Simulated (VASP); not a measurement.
# TiAu (Pm-3m) in VASP: further runs, part 2 of 3

VASP 6.6.1. The steps go on from the part before.

## Step 3: Electric field gradients, PBEsol (16.19 Å³/atom)

INCAR reads:

```
SYSTEM = TiAu
PREC = Accurate
ENCUT = 520
EDIFF = 1E-8
ISMEAR = -1
SIGMA = 0.08
LREAL = .FALSE.
LASPH = .TRUE.
NELM = 60
ALGO = Normal
ISIF = 2
LWAVE = .FALSE.
LCHARG = .FALSE.
GGA = PS
LEFG = .TRUE.
NBANDS = 18
```

KPOINTS reads:

```
regular mesh
0
G
  10 10 10
  0 0 0
```

POSCAR reads:

```
TiAu
1.0
    3.1875731978      0.0000000000      0.0000000000
    0.0000000000      3.1875731978      0.0000000000
    0.0000000000      0.0000000000      3.1875731978
Ti Au
1 1
Direct
    0.5000000000      0.5000000000      0.5000000000
    0.0000000000      0.0000000000      0.0000000000
```

Potentials or basis: VASP PAW PBE potentials, release 64 (Ti_sv, Au).

Started as:

```console
cat potpaw_PBE.64/Ti_sv/POTCAR potpaw_PBE.64/Au/POTCAR > POTCAR
mpirun -np 1 vasp_std > vasp.out
```

OUTCAR:

```text
SYSTEM = TiAu
   PREC = Accurate
   ENCUT = 520
   EDIFF = 1E-8
   ISMEAR = -1
   LREAL = .FALSE.
   LASPH = .TRUE.
   NELM = 60
   ISIF = 2
   GGA = PS

 ion  position               nearest neighbor table
   1  0.500  0.500  0.500-   2 2.76   2 2.76   2 2.76   2 2.76   2 2.76   2 2.76   2 2.76   2 2.76

   2  0.000  0.000  0.000-   1 2.76   1 2.76   1 2.76   1 2.76   1 2.76   1 2.76   1 2.76   1 2.76

  LATTYP: Found a simple cubic cell.
 ALAT       =     3.1875731978

  Lattice vectors:

 A1 = (   3.1875731978,   0.0000000000,   0.0000000000)
 A2 = (   0.0000000000,   3.1875731978,   0.0000000000)
 A3 = (   0.0000000000,   0.0000000000,   3.1875731978)

Analysis of symmetry for initial positions (statically):
=====================================================================
 Subroutine PRICEL returns:
 Original cell was already a primitive cell.

 Routine SETGRP: Setting up the symmetry group for a
 simple cubic supercell.

 Subroutine GETGRP returns: Found 48 space group operations
 (whereof 48 operations were pure point group operations)
 out of a pool of 48 trial point group operations.

The static configuration has the point symmetry O_h .

Analysis of symmetry for dynamics (positions and initial velocities):
=====================================================================
 Subroutine PRICEL returns:
 Original cell was already a primitive cell.

 Routine SETGRP: Setting up the symmetry group for a
 simple cubic supercell.

 Subroutine GETGRP returns: Found 48 space group operations
 (whereof 48 operations were pure point group operations)
 out of a pool of 48 trial point group operations.

The dynamic configuration has the point symmetry O_h .

 Subroutine INISYM returns: Found 48 space group operations
 (whereof 48 operations are pure point group operations),
 and found     1 'primitive' translations

----------------------------------------------------------------------------------------

                                     Primitive cell

  volume of cell :      32.3877

  direct lattice vectors                    reciprocal lattice vectors
     3.187573198  0.000000000  0.000000000     0.313718286  0.000000000  0.000000000
     0.000000000  3.187573198  0.000000000     0.000000000  0.313718286  0.000000000
     0.000000000  0.000000000  3.187573198     0.000000000  0.000000000  0.313718286

  length of vectors
     3.187573198  3.187573198  3.187573198     0.313718286  0.313718286  0.313718286

  position of ions in fractional coordinates (direct lattice)
     0.500000000  0.500000000  0.500000000
     0.000000000  0.000000000  0.000000000

  ion indices of the primitive-cell ions
   primitive index   ion index
                 1           1
                 2           2

----------------------------------------------------------------------------------------

 KPOINTS: regular mesh

Automatic generation of k-mesh.
 Grid dimensions read from file:
[... 66 lines left out ...]
   LREAL  =      F    real-space projection
   EDIFFG = 0.1E-06   stopping-criterion for IOM
   NSW    =      0    number of steps for IOM
   IBRION =     -1    ionic relax: 0-MD 1-quasi-New 2-CG
   NFREE  =      0    steps in history (QN), initial steepest desc. (CG)
   ISIF   =      2    stress and relaxation
   ISYM   =      2    0-nonsym 1-usesym 2-fastsym
   POTIM  = 0.5000    time-step for ionic-motion
   TEBEG  =    0.0;   TEEND  =   0.0 temperature during run
   PSTRESS=    0.0 pullay stress
   NELECT =      23.0000    total number of electrons
   NUPDOWN=      -1.0000    fix difference up-down
   EMIN   =  10.00;   EMAX   =-10.00  energy-range for DOS
   EFERMI =   0.00;   METHOD = LEGACY
   ISMEAR =    -1;   SIGMA  =   0.08  broadening in eV -4-tet -1-fermi 0-gaus
   EFERMI_NEDOS =   21; number of points for ismear=-14 and -15
   IALGO  =     38    algorithm
   IMIX   =      4    mixing-type and parameters
     AMIX     =   0.40;   BMIX     =  1.00
     AMIX_MAG =   1.60;   BMIX_MAG =  1.00
  volume/ion in A,a.u.               =      16.19       109.28
  Fermi-wavevector in a.u.,A,eV,Ry     =   1.460575  2.760087 29.025038  2.133280
  Thomas-Fermi vector in A             =   2.577009
   LORBIT       =      0    0 simple, 1 ext, 2 COOP (PROOUT), +10 PAW based schemes
   GGA     = PS    functional components
   LHFCALC =     F    Hartree Fock is set to
   AEXX    =    0.0000 exact exchange contribution
   IVDW    =     0    specifies the selected vdW correction
   LEPSILON=     F    determine dielectric tensor
   LRPA    =     F    only Hartree local field effects (RPA)
 non-spin polarized calculation
  energy-cutoff  :      520.00
  volume of cell :       32.39
 maximum number of plane-waves:       912
 NGX is ok and might be reduce to    24
   NGX = 11   NGY = 11   NGZ = 11

 number of electron      22.9999999 magnetization

 Free energy of the ion-electron system (eV)
  ---------------------------------------------------
  ext. energy  EPLUGINS =         0.00000000
  ---------------------------------------------------
  free energy    TOTEN  =       -12.95995356 eV

  energy without entropy =      -12.89260994  energy(sigma->0) =      -12.92628175

 E-fermi :  10.0203     XC(G=0): -12.6001

 val. band max:       10.0108935891   @ k =   0.2000   0.2000   0.0000
 cond. band min:      10.0318478925   @ k =   0.5000   0.2000   0.2000
 fundamental gap:      0.0209543034
 Fermi energy:        10.0203346821

 k-point     1 :       0.0000    0.0000    0.0000
  band No.  band energies     occupation
      1     -47.1163      2.00000
      2     -23.3916      2.00000
      3     -23.3916      2.00000
      4     -23.3916      2.00000
      5       0.9238      2.00000
      6       3.3805      2.00000
[... 481 lines left out ...]
      5       2.6357      2.00000
      6       3.9463      2.00000
[... 10 lines left out ...]
     17      19.0361      0.00000
     18      19.7389      0.00000

 [... further k-points ...]
[... 5 lines left out ...]
  --------------------------------------------------------------------------------------
  -------------------------------------------------------------------------------------
  Total        0.9694442      0.9694442      0.9694442     -0.0000000     -0.0000000     -0.0000000
  in kB       47.9570994     47.9570994     47.9570994     -0.0000000     -0.0000000     -0.0000000
  external PRESSURE =      47.9570994 kB  Pullay stress =       0.0000000 kB

 VOLUME and BASIS-vectors are now :
 -----------------------------------------------------------------------------
  energy-cutoff  :      520.00
  volume of cell :       32.39
      direct lattice vectors                 reciprocal lattice vectors
     3.187573198  0.000000000  0.000000000     0.313718286  0.000000000  0.000000000
     0.000000000  3.187573198  0.000000000     0.000000000  0.313718286  0.000000000
     0.000000000  0.000000000  3.187573198     0.000000000  0.000000000  0.313718286

 POSITION                                       TOTAL-FORCE (eV/Angst)
 -----------------------------------------------------------------------------------
      1.59379      1.59379      1.59379         0.000000      0.000000      0.000000
      0.00000      0.00000      0.00000         0.000000      0.000000      0.000000
 -----------------------------------------------------------------------------------
    total drift:                                0.000000      0.000000     -0.000000

  FREE ENERGIE OF THE ION-ELECTRON SYSTEM (eV)
  ---------------------------------------------------
  free  energy   TOTEN  =       -12.9599535620 eV

  energy  without entropy=      -12.8926099448  energy(sigma->0) =      -12.92628175

 Electric field gradients (V/A^2)
---------------------------------------------------------------------
 ion       V_xx      V_yy      V_zz      V_xy      V_xz      V_yz
---------------------------------------------------------------------
   1       0.000     0.000     0.000     0.000     0.000     0.000
   2       0.000     0.000     0.000    -0.000     0.000     0.000
---------------------------------------------------------------------

 Electric field gradients after diagonalization (V/A^2)
 (convention: |V_zz| > |V_xx| > |V_yy|)
----------------------------------------------------------------------
 ion       V_xx      V_yy      V_zz     asymmetry (V_yy - V_xx)/ V_zz
----------------------------------------------------------------------
   1       0.000     0.000     0.000      -0.141
   2       0.000     0.000     0.000      -0.458
----------------------------------------------------------------------

           NMR quadrupolar parameters

 Cq : quadrupolar parameter    Cq=e*Q*V_zz/h
 eta: asymmetry parameters     (V_yy - V_xx)/ V_zz
 Q  : nuclear electric quadrupole moment in mb (millibarn)
----------------------------------------------------------------------
 ion       Cq(MHz)       eta       Q (mb)
----------------------------------------------------------------------
   1       0.000      -0.141       1.000
   2       0.000      -0.458       1.000
----------------------------------------------------------------------
```

OSZICAR:

```text
N       E                     dE             d eps       ncg     rms          rms(c)
DAV:   1     0.205322612239E+03    0.20532E+03   -0.11897E+04  2048   0.144E+03
DAV:   2     0.796033706179E-01   -0.20524E+03   -0.19949E+03  2102   0.378E+02
DAV:   3    -0.142528759163E+02   -0.14332E+02   -0.14148E+02  3062   0.918E+01
DAV:   4    -0.149050122986E+02   -0.65214E+00   -0.64832E+00  2458   0.152E+01
DAV:   5    -0.149207940223E+02   -0.15782E-01   -0.15779E-01  2504   0.235E+00    0.125E+01
DAV:   6    -0.131183197566E+02    0.18025E+01   -0.56979E+00  2166   0.247E+01    0.414E+00
DAV:   7    -0.130117818844E+02    0.10654E+00   -0.98227E-01  2176   0.896E+00    0.348E+00
DAV:   8    -0.129644561987E+02    0.47326E-01   -0.20251E-01  2292   0.428E+00    0.161E+00
DAV:   9    -0.129603259781E+02    0.41302E-02   -0.29034E-02  2360   0.205E+00    0.164E-01
DAV:  10    -0.129599163437E+02    0.40963E-03   -0.27686E-03  2270   0.517E-01    0.585E-02
DAV:  11    -0.129599620681E+02   -0.45724E-04   -0.28278E-04  2400   0.144E-01    0.279E-02
DAV:  12    -0.129599528531E+02    0.92150E-05   -0.31316E-05  2448   0.652E-02    0.128E-02
DAV:  13    -0.129599542333E+02   -0.13802E-05   -0.56999E-06  2132   0.213E-02    0.740E-03
DAV:  14    -0.129599535630E+02    0.67029E-06   -0.20384E-06  2182   0.136E-02    0.968E-04
DAV:  15    -0.129599535851E+02   -0.22057E-07   -0.25656E-08  2184   0.162E-03    0.558E-04
DAV:  16    -0.129599535625E+02    0.22612E-07   -0.40497E-09  1188   0.717E-04    0.116E-04
DAV:  17    -0.129599535620E+02    0.50750E-09   -0.84669E-10  1126   0.258E-04
   1 F= -.12959954E+02 E0= -.12926282E+02  d E =-.673436E-01
```

stdout:

```text
POSCAR found type information on POSCAR TiAu
 POSCAR found :  2 types and       2 ions
 scaLAPACK will be used
 -----------------------------------------------------------------------------
|                                                                             |
|                                                                             |
|     You enforced a specific xc type in the INCAR file but a different       |
|     I HOPE YOU KNOW WHAT YOU ARE DOING!                                     |
|                                                                             |
 -----------------------------------------------------------------------------

 LDA part: xc-table for (Slater+PW92), standard interpolation
 POSCAR, INCAR and KPOINTS ok, starting setup
 FFT: planning ... GRIDC
 FFT: planning ... GRID_SOFT
 FFT: planning ... GRID
 WAVECAR not read
 entering main loop
ion   1

ion   2
```

Run time: 14 s. Hardware: 1 thread of Intel Xeon Platinum 8488C (Sapphire Rapids), shared host; peak memory 0.16 GiB.

Results:

- Free energy: -12.9600 eV
- Pressure: 4.8 GPa
- Band gap on the k mesh: zero (an odd number of electrons rules out a gap without spin polarisation)
- Largest electric field gradient by atom: zero within the noise of the run

Caveat: the pressure is far from zero, so the cell isn’t at rest at this level; the potentials were made for another functional, which shifts forces and pressure; spin-orbit coupling is left out, which moves the levels of the heavy elements.

## Step 4: Electric field gradients, PBEsol (16.54 Å³/atom)

This run uses another cell than the first one, of 16.54 Å³/atom.

INCAR reads:

```
SYSTEM = TiAu
ALGO = Normal ; EDIFF = 1E-8
ENCUT = 520 ; GGA = PS
ISIF = 2 ; ISMEAR = -1
LASPH = .TRUE. ; LCHARG = .FALSE.
LEFG = .TRUE. ; LREAL = .FALSE.
LWAVE = .FALSE. ; NBANDS = 18
NELM = 60 ; PREC = Accurate
SIGMA = 0.08
```

KPOINTS reads:

```
k-points
0
G
  10 10 10
  0 0 0
```

POSCAR reads:

```
TiAu
1.0
    3.2100216360      0.0000000000      0.0000000000
    0.0000000000      3.2100216360      0.0000000000
    0.0000000000      0.0000000000      3.2100216360
Ti Au
1 1
Direct
    0.5000000000      0.5000000000      0.5000000000
    0.0000000000      0.0000000000      0.0000000000
```

Potentials or basis: VASP PAW PBE potentials, release 64 (Ti_sv, Au).

Started as:

```console
cat potpaw_PBE.64/Ti_sv/POTCAR potpaw_PBE.64/Au/POTCAR > POTCAR
mpirun -np 1 vasp_std > vasp.out
```

OUTCAR:

```text
SYSTEM = TiAu
   EDIFF = 1E-8
   ENCUT = 520
   GGA = PS
   ISIF = 2
   ISMEAR = -1
   LASPH = .TRUE.
   LREAL = .FALSE.
   NELM = 60
   PREC = Accurate

 ion  position               nearest neighbor table
   1  0.500  0.500  0.500-   2 2.78   2 2.78   2 2.78   2 2.78   2 2.78   2 2.78   2 2.78   2 2.78

   2  0.000  0.000  0.000-   1 2.78   1 2.78   1 2.78   1 2.78   1 2.78   1 2.78   1 2.78   1 2.78

  LATTYP: Found a simple cubic cell.
 ALAT       =     3.2100216360

  Lattice vectors:

 A1 = (   3.2100216360,   0.0000000000,   0.0000000000)
[... 718 lines left out ...]
  free  energy   TOTEN  =       -12.9730369799 eV

  energy  without entropy=      -12.9041166737  energy(sigma->0) =      -12.93857683

 Electric field gradients (V/A^2)
---------------------------------------------------------------------
 ion       V_xx      V_yy      V_zz      V_xy      V_xz      V_yz
---------------------------------------------------------------------
   1       0.000     0.000     0.000    -0.000    -0.000    -0.000
   2       0.000    -0.000     0.000     0.000     0.000    -0.000
---------------------------------------------------------------------

 Electric field gradients after diagonalization (V/A^2)
 (convention: |V_zz| > |V_xx| > |V_yy|)
----------------------------------------------------------------------
 ion       V_xx      V_yy      V_zz     asymmetry (V_yy - V_xx)/ V_zz
----------------------------------------------------------------------
   1       0.000     0.000     0.000      -0.073
   2       0.000     0.000    -0.000       0.777
----------------------------------------------------------------------

           NMR quadrupolar parameters

 Cq : quadrupolar parameter    Cq=e*Q*V_zz/h
 eta: asymmetry parameters     (V_yy - V_xx)/ V_zz
 Q  : nuclear electric quadrupole moment in mb (millibarn)
----------------------------------------------------------------------
 ion       Cq(MHz)       eta       Q (mb)
----------------------------------------------------------------------
   1       0.000      -0.073       1.000
   2      -0.000       0.777       1.000
----------------------------------------------------------------------
```

It took 14 s on 1 thread of Intel Xeon Platinum 8488C (Sapphire Rapids), shared host; peak memory 0.15 GiB.

What came out:

```
Free energy                             : -12.9730 eV
Pressure                                : 1.2 GPa
Band gap on the k mesh                  : zero (an odd number of electrons rules out a gap without spin polarisation)
Largest electric field gradient by atom : zero within the noise of the run
```

Caveat: the PAW data sets were made with another functional, which shifts forces and pressure a little; spin-orbit coupling is left out, which moves the levels of the heavy elements.

[end of part 2 of 3]
